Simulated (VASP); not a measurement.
# LaBi (Fm-3m) in VASP: elastic constants with BLYP

Aim: the elastic constants of LaBi with BLYP.

Program: VASP 6.6.1. These are calculated values, not measurements. Logs are shortened: lines on timing, memory, paths and dates and some standing lists are left out, and cuts for length are marked.

## 1. The cell of the first run

Symmetry: Fm-3m, No. 225, cubic system. The conventional cell has a = 6.793 Å, b = 6.793 Å, c = 6.793 Å, α = 90.00°, β = 90.00°, γ = 90.00°. Within 4.5 Å of La (site symmetry m-3m) lie 6 Bi at 3.40 Å. Within 4.5 Å of Bi (site symmetry m-3m) lie 6 La at 3.40 Å.

## 2. Elastic constants, BLYP

Contents of INCAR:

```
SYSTEM = LaBi
AGGAC    = 1.0          
AGGAX    = 1.0          
ALDAC    = 0.0          
ALDAX    = 1.0          
ALGO     = Normal         ! electronic algorithm
EDIFF    = 1E-8           ! SCF threshold, eV
ENCUT    = 600            ! plane-wave cutoff, eV
GGA      = B5             ! functional
IBRION   = 6              ! ionic algorithm
ISIF     = 3              ! what is computed and relaxed
ISMEAR   = 1              ! smearing method
KPAR     = 4            
LASPH    = .True.         ! aspherical terms in the spheres
LCHARG   = .False.        ! write CHGCAR
LREAL    = .False.        ! projectors in reciprocal space
LWAVE    = .False.        ! write WAVECAR
NBANDS   = 20             ! bands
NELM     = 100            ! most SCF steps
NFREE    = 2            
NSW      = 1              ! ionic steps
POTIM    = 0.015          ! step
PREC     = Accurate       ! precision mode
SIGMA    = 0.25           ! smearing width, eV
```

Contents of KPOINTS:

```
k-points
0
Gamma
  16 16 16
  0 0 0
```

Contents of POSCAR:

```
LaBi
1.0
    0.0000000000      3.3962964828      3.3962964828
    3.3962964828      0.0000000000      3.3962964828
    3.3962964828      3.3962964828      0.0000000000
La Bi
1 1
Direct
    0.5000000000      0.5000000000      0.5000000000
    0.0000000000      0.0000000000      0.0000000000
```

Potentials or basis: VASP PAW PBE potentials, release 64 (La, Bi_d).

Started as:

```bash
$ cat potpaw_PBE.64/La/POTCAR potpaw_PBE.64/Bi_d/POTCAR > POTCAR
$ mpirun -np 4 vasp_std > vasp.out
```

OUTCAR:

```text
SYSTEM = LaBi
   EDIFF = 1E-8
   ENCUT = 600
   GGA = B5
   IBRION = 6
   ISIF = 3
   ISMEAR = 1
   LASPH = .True.
   LREAL = .False.
   NELM = 100
   NFREE = 2
   NSW = 1
   POTIM = 0.015
   PREC = Accurate

 ion  position               nearest neighbor table
   1  0.500  0.500  0.500-   2 3.40   2 3.40   2 3.40   2 3.40   2 3.40   2 3.40
   2  0.000  0.000  0.000-   1 3.40   1 3.40   1 3.40   1 3.40   1 3.40   1 3.40

  LATTYP: Found a face centered cubic cell.
 ALAT       =     6.7925929656

  Lattice vectors:

 A1 = (   0.0000000000,   3.3962964828,   3.3962964828)
 A2 = (   3.3962964828,   0.0000000000,   3.3962964828)
 A3 = (   3.3962964828,   3.3962964828,   0.0000000000)

Analysis of symmetry for initial positions (statically):
=====================================================================
 Subroutine PRICEL returns:
 Original cell was already a primitive cell.

 Routine SETGRP: Setting up the symmetry group for a
 face centered cubic supercell.

 Subroutine GETGRP returns: Found 48 space group operations
 (whereof 48 operations were pure point group operations)
 out of a pool of 48 trial point group operations.

The static configuration has the point symmetry O_h .

Analysis of symmetry for dynamics (positions and initial velocities):
=====================================================================
 Subroutine PRICEL returns:
 Original cell was already a primitive cell.

 Routine SETGRP: Setting up the symmetry group for a
 face centered cubic supercell.

 Subroutine GETGRP returns: Found 48 space group operations
 (whereof 48 operations were pure point group operations)
 out of a pool of 48 trial point group operations.

The dynamic configuration has the point symmetry O_h .

 Subroutine INISYM returns: Found 48 space group operations
 (whereof 48 operations are pure point group operations),
 and found     1 'primitive' translations

----------------------------------------------------------------------------------------

                                     Primitive cell

  volume of cell :      78.3514

  direct lattice vectors                    reciprocal lattice vectors
     0.000000000  3.396296483  3.396296483    -0.147219185  0.147219185  0.147219185
     3.396296483  0.000000000  3.396296483     0.147219185 -0.147219185  0.147219185
     3.396296483  3.396296483  0.000000000     0.147219185  0.147219185 -0.147219185

  length of vectors
     4.803088548  4.803088548  4.803088548     0.254991108  0.254991108  0.254991108

  position of ions in fractional coordinates (direct lattice)
     0.500000000  0.500000000  0.500000000
     0.000000000  0.000000000  0.000000000

  ion indices of the primitive-cell ions
   primitive index   ion index
                 1           1
                 2           2

----------------------------------------------------------------------------------------

 KPOINTS: k-points

Automatic generation of k-mesh.
 Grid dimensions read from file:
 generate k-points for:   16   16   16

[... 101 lines left out ...]

--------------------------------------- Ionic step        1  -------------------------------------------

 number of electron      26.0000003 magnetization

 Free energy of the ion-electron system (eV)
  ---------------------------------------------------
  ext. energy  EPLUGINS =         0.00000000
  ---------------------------------------------------
  free energy    TOTEN  =        -9.49071635 eV

  energy without entropy =       -9.49367936  energy(sigma->0) =       -9.49170402

------------------------ aborting loop because EDIFF is reached ----------------------------------------

  FORCE on cell =-STRESS in cart. coord.  units (eV):
  Direction    XX          YY          ZZ          XY          YZ          ZX
  --------------------------------------------------------------------------------------
  -------------------------------------------------------------------------------------
  Total        0.0165783      0.0165783      0.0165783      0.0000000      0.0000000     -0.0000000
  in kB        0.3390041      0.3390041      0.3390041      0.0000000      0.0000000     -0.0000000
  external PRESSURE =       0.3390041 kB  Pullay stress =       0.0000000 kB
[... 89 lines left out ...]
  FREE ENERGIE OF THE ION-ELECTRON SYSTEM (eV)
  ---------------------------------------------------
  free  energy   TOTEN  =        -9.4847499004 eV

  energy  without entropy=       -9.4876275394  energy(sigma->0) =       -9.48570911

[... ionic steps 4 to 14 ...]

--------------------------------------- Ionic step       15  -------------------------------------------

 number of electron      26.0000003 magnetization

------------------------ aborting loop because EDIFF is reached ----------------------------------------
[... 67 lines left out ...]
--------------------------------------- Ionic step       17  -------------------------------------------

 number of electron      26.0000001 magnetization

 Free energy of the ion-electron system (eV)
  ---------------------------------------------------
  ext. energy  EPLUGINS =         0.00000000
  ---------------------------------------------------
  free energy    TOTEN  =        -9.49044008 eV

  energy without entropy =       -9.49340545  energy(sigma->0) =       -9.49142853

 E-fermi :   6.5819     XC(G=0):  -8.5274

 val. band max:        6.5579370537   @ k =   0.5000   0.5000   0.0000
 cond. band min:       6.5856487935   @ k =   0.0000   0.4375   0.4375
 fundamental gap:      0.0277117398
 Fermi energy:         6.5818916799

 k-point     1 :       0.0000    0.0000    0.0000
  band No.  band energies     occupation
      1     -26.5675      2.00000
      2     -14.9476      2.00000
      3     -14.9476      2.00000
      4     -14.9057      2.00000
      5     -14.9057      2.00000
      6     -14.9057      2.00000
[... 541 lines left out ...]
     19       8.0978     -0.00000
     20       8.1384     -0.00000

 [... further k-points ...]

------------------------ aborting loop because EDIFF is reached ----------------------------------------

  FORCE on cell =-STRESS in cart. coord.  units (eV):
  Direction    XX          YY          ZZ          XY          YZ          ZX
  --------------------------------------------------------------------------------------
  -------------------------------------------------------------------------------------
  Total        0.0205873      0.0162430      0.0162430     -0.0000000      0.0000000     -0.0000000
  in kB        0.4209812      0.3321474      0.3321474     -0.0000000      0.0000000     -0.0000000
  external PRESSURE =       0.3617586 kB  Pullay stress =       0.0000000 kB
[... 17 lines left out ...]
  FREE ENERGIE OF THE ION-ELECTRON SYSTEM (eV)
  ---------------------------------------------------
  free  energy   TOTEN  =        -9.4904400775 eV

  energy  without entropy=       -9.4934054472  energy(sigma->0) =       -9.49142853

 INTERNAL STRAIN TENSORS FROM STRAINED CELLS
 ============================================

 INTERNAL STRAIN TENSOR FOR ION    1 for displacements in x,y,z  (eV/Angst):
          X           Y           Z          XY          YZ          ZX
  --------------------------------------------------------------------------------
  x    -0.00000    -0.00000    -0.00000    -0.00000     0.00000     0.00000
  y     0.00000    -0.00000     0.00000     0.00000     0.00000     0.00000
  z    -0.00000     0.00000    -0.00000     0.00000     0.00000     0.00000

 INTERNAL STRAIN TENSORS FROM DISPLACED ATOMS
 ============================================

 INTERNAL STRAIN TENSOR FOR ION    1 for displacements in x,y,z  (eV/Angst):
          X           Y           Z          XY          YZ          ZX
  --------------------------------------------------------------------------------
  x     0.00000     0.00000     0.00000     0.00000     0.00000     0.00000
  y     0.00000     0.00000     0.00000     0.00000     0.00000     0.00000
  z     0.00000     0.00000     0.00000     0.00000     0.00000     0.00000

 INTERNAL STRAIN TENSOR FOR ION    2 for displacements in x,y,z  (eV/Angst):
          X           Y           Z          XY          YZ          ZX
  --------------------------------------------------------------------------------
  x     0.00000     0.00000     0.00000     0.00000     0.00000     0.00000
  y     0.00000     0.00000     0.00000     0.00000     0.00000     0.00000
  z     0.00000     0.00000     0.00000     0.00000     0.00000     0.00000

 Eigenvectors and eigenvalues of the dynamical matrix
 ----------------------------------------------------

   1 f  =    2.696836 THz    16.944719 2PiTHz   89.956760 cm-1    11.153212 meV
             X         Y         Z           dx          dy          dz
      3.396296  3.396296  3.396296     0.776528   -0.000000   -0.000000
      0.000000  0.000000  0.000000    -0.630083    0.000000   -0.000000
[... 21 lines left out ...]
   6 f/i=    0.006257 THz     0.039313 2PiTHz    0.208707 cm-1     0.025876 meV
             X         Y         Z           dx          dy          dz
      3.396296  3.396296  3.396296     0.128304   -0.616727   -0.013802
      0.000000  0.000000  0.000000     0.158125   -0.760068   -0.017010

--------------------------------------------------------------------------------------------------------

 ELASTIC MODULI CONTR FROM IONIC RELAXATION (kBar)
 Direction    XX          YY          ZZ          XY          YZ          ZX
 --------------------------------------------------------------------------------
 XX           0.0000      0.0000      0.0000      0.0000      0.0000      0.0000
 YY           0.0000      0.0000      0.0000      0.0000      0.0000      0.0000
 ZZ           0.0000      0.0000      0.0000      0.0000      0.0000      0.0000
 XY           0.0000      0.0000      0.0000      0.0000      0.0000      0.0000
 YZ           0.0000      0.0000      0.0000      0.0000      0.0000      0.0000
 ZX           0.0000      0.0000      0.0000      0.0000      0.0000      0.0000
 --------------------------------------------------------------------------------

 TOTAL ELASTIC MODULI (kBar)
 Direction    XX          YY          ZZ          XY          YZ          ZX
 --------------------------------------------------------------------------------
 XX         972.1431    149.3797    149.3797     -0.0000      0.0000     -0.0000
 YY         149.3797    972.1431    149.3797     -0.0000      0.0000      0.0000
 ZZ         149.3797    149.3797    972.1431      0.0000      0.0000     -0.0000
 XY          -0.0000     -0.0000      0.0000    181.2412      0.0000      0.0000
 YZ           0.0000      0.0000      0.0000      0.0000    181.2412      0.0000
 ZX          -0.0000      0.0000     -0.0000      0.0000      0.0000    181.2412
 --------------------------------------------------------------------------------
```

It took 67 min on 4 MPI ranks of Intel Xeon Platinum 8488C (Sapphire Rapids), shared host; peak memory 3.2 GiB.

What came out:

```yaml
Elastic_constants_C11_C12_C44: 97, 15, 18 GPa
Voigt_bulk_modulus: 42 GPa
Highest_phonon_frequency_at_Γ: 90 cm⁻¹
```

Phonon frequencies in cm⁻¹ (negative: imaginary):
```csv
q point,frequencies
"(0.000, 0.000, 0.000)",0 0 0 90 90 90
```

Elastic tensor in Voigt notation (GPa, in the Cartesian axes of the cell as first typed):
```
97 15 15  0  0  0
15 97 15  0  0  0
15 15 97  0  0  0
 0  0  0 18  0  0
 0  0  0  0 18  0
 0  0  0  0  0 18
```

Clamped-ion elastic tensor (GPa):
```
97 15 15  0  0  0
15 97 15  0  0  0
15 15 97  0  0  0
 0  0  0 18  0  0
 0  0  0  0 18  0
 0  0  0  0  0 18
```

Caveat: the PAW data sets were made with another functional, which shifts forces and pressure a little; spin-orbit coupling is left out, which moves the levels of the heavy elements.
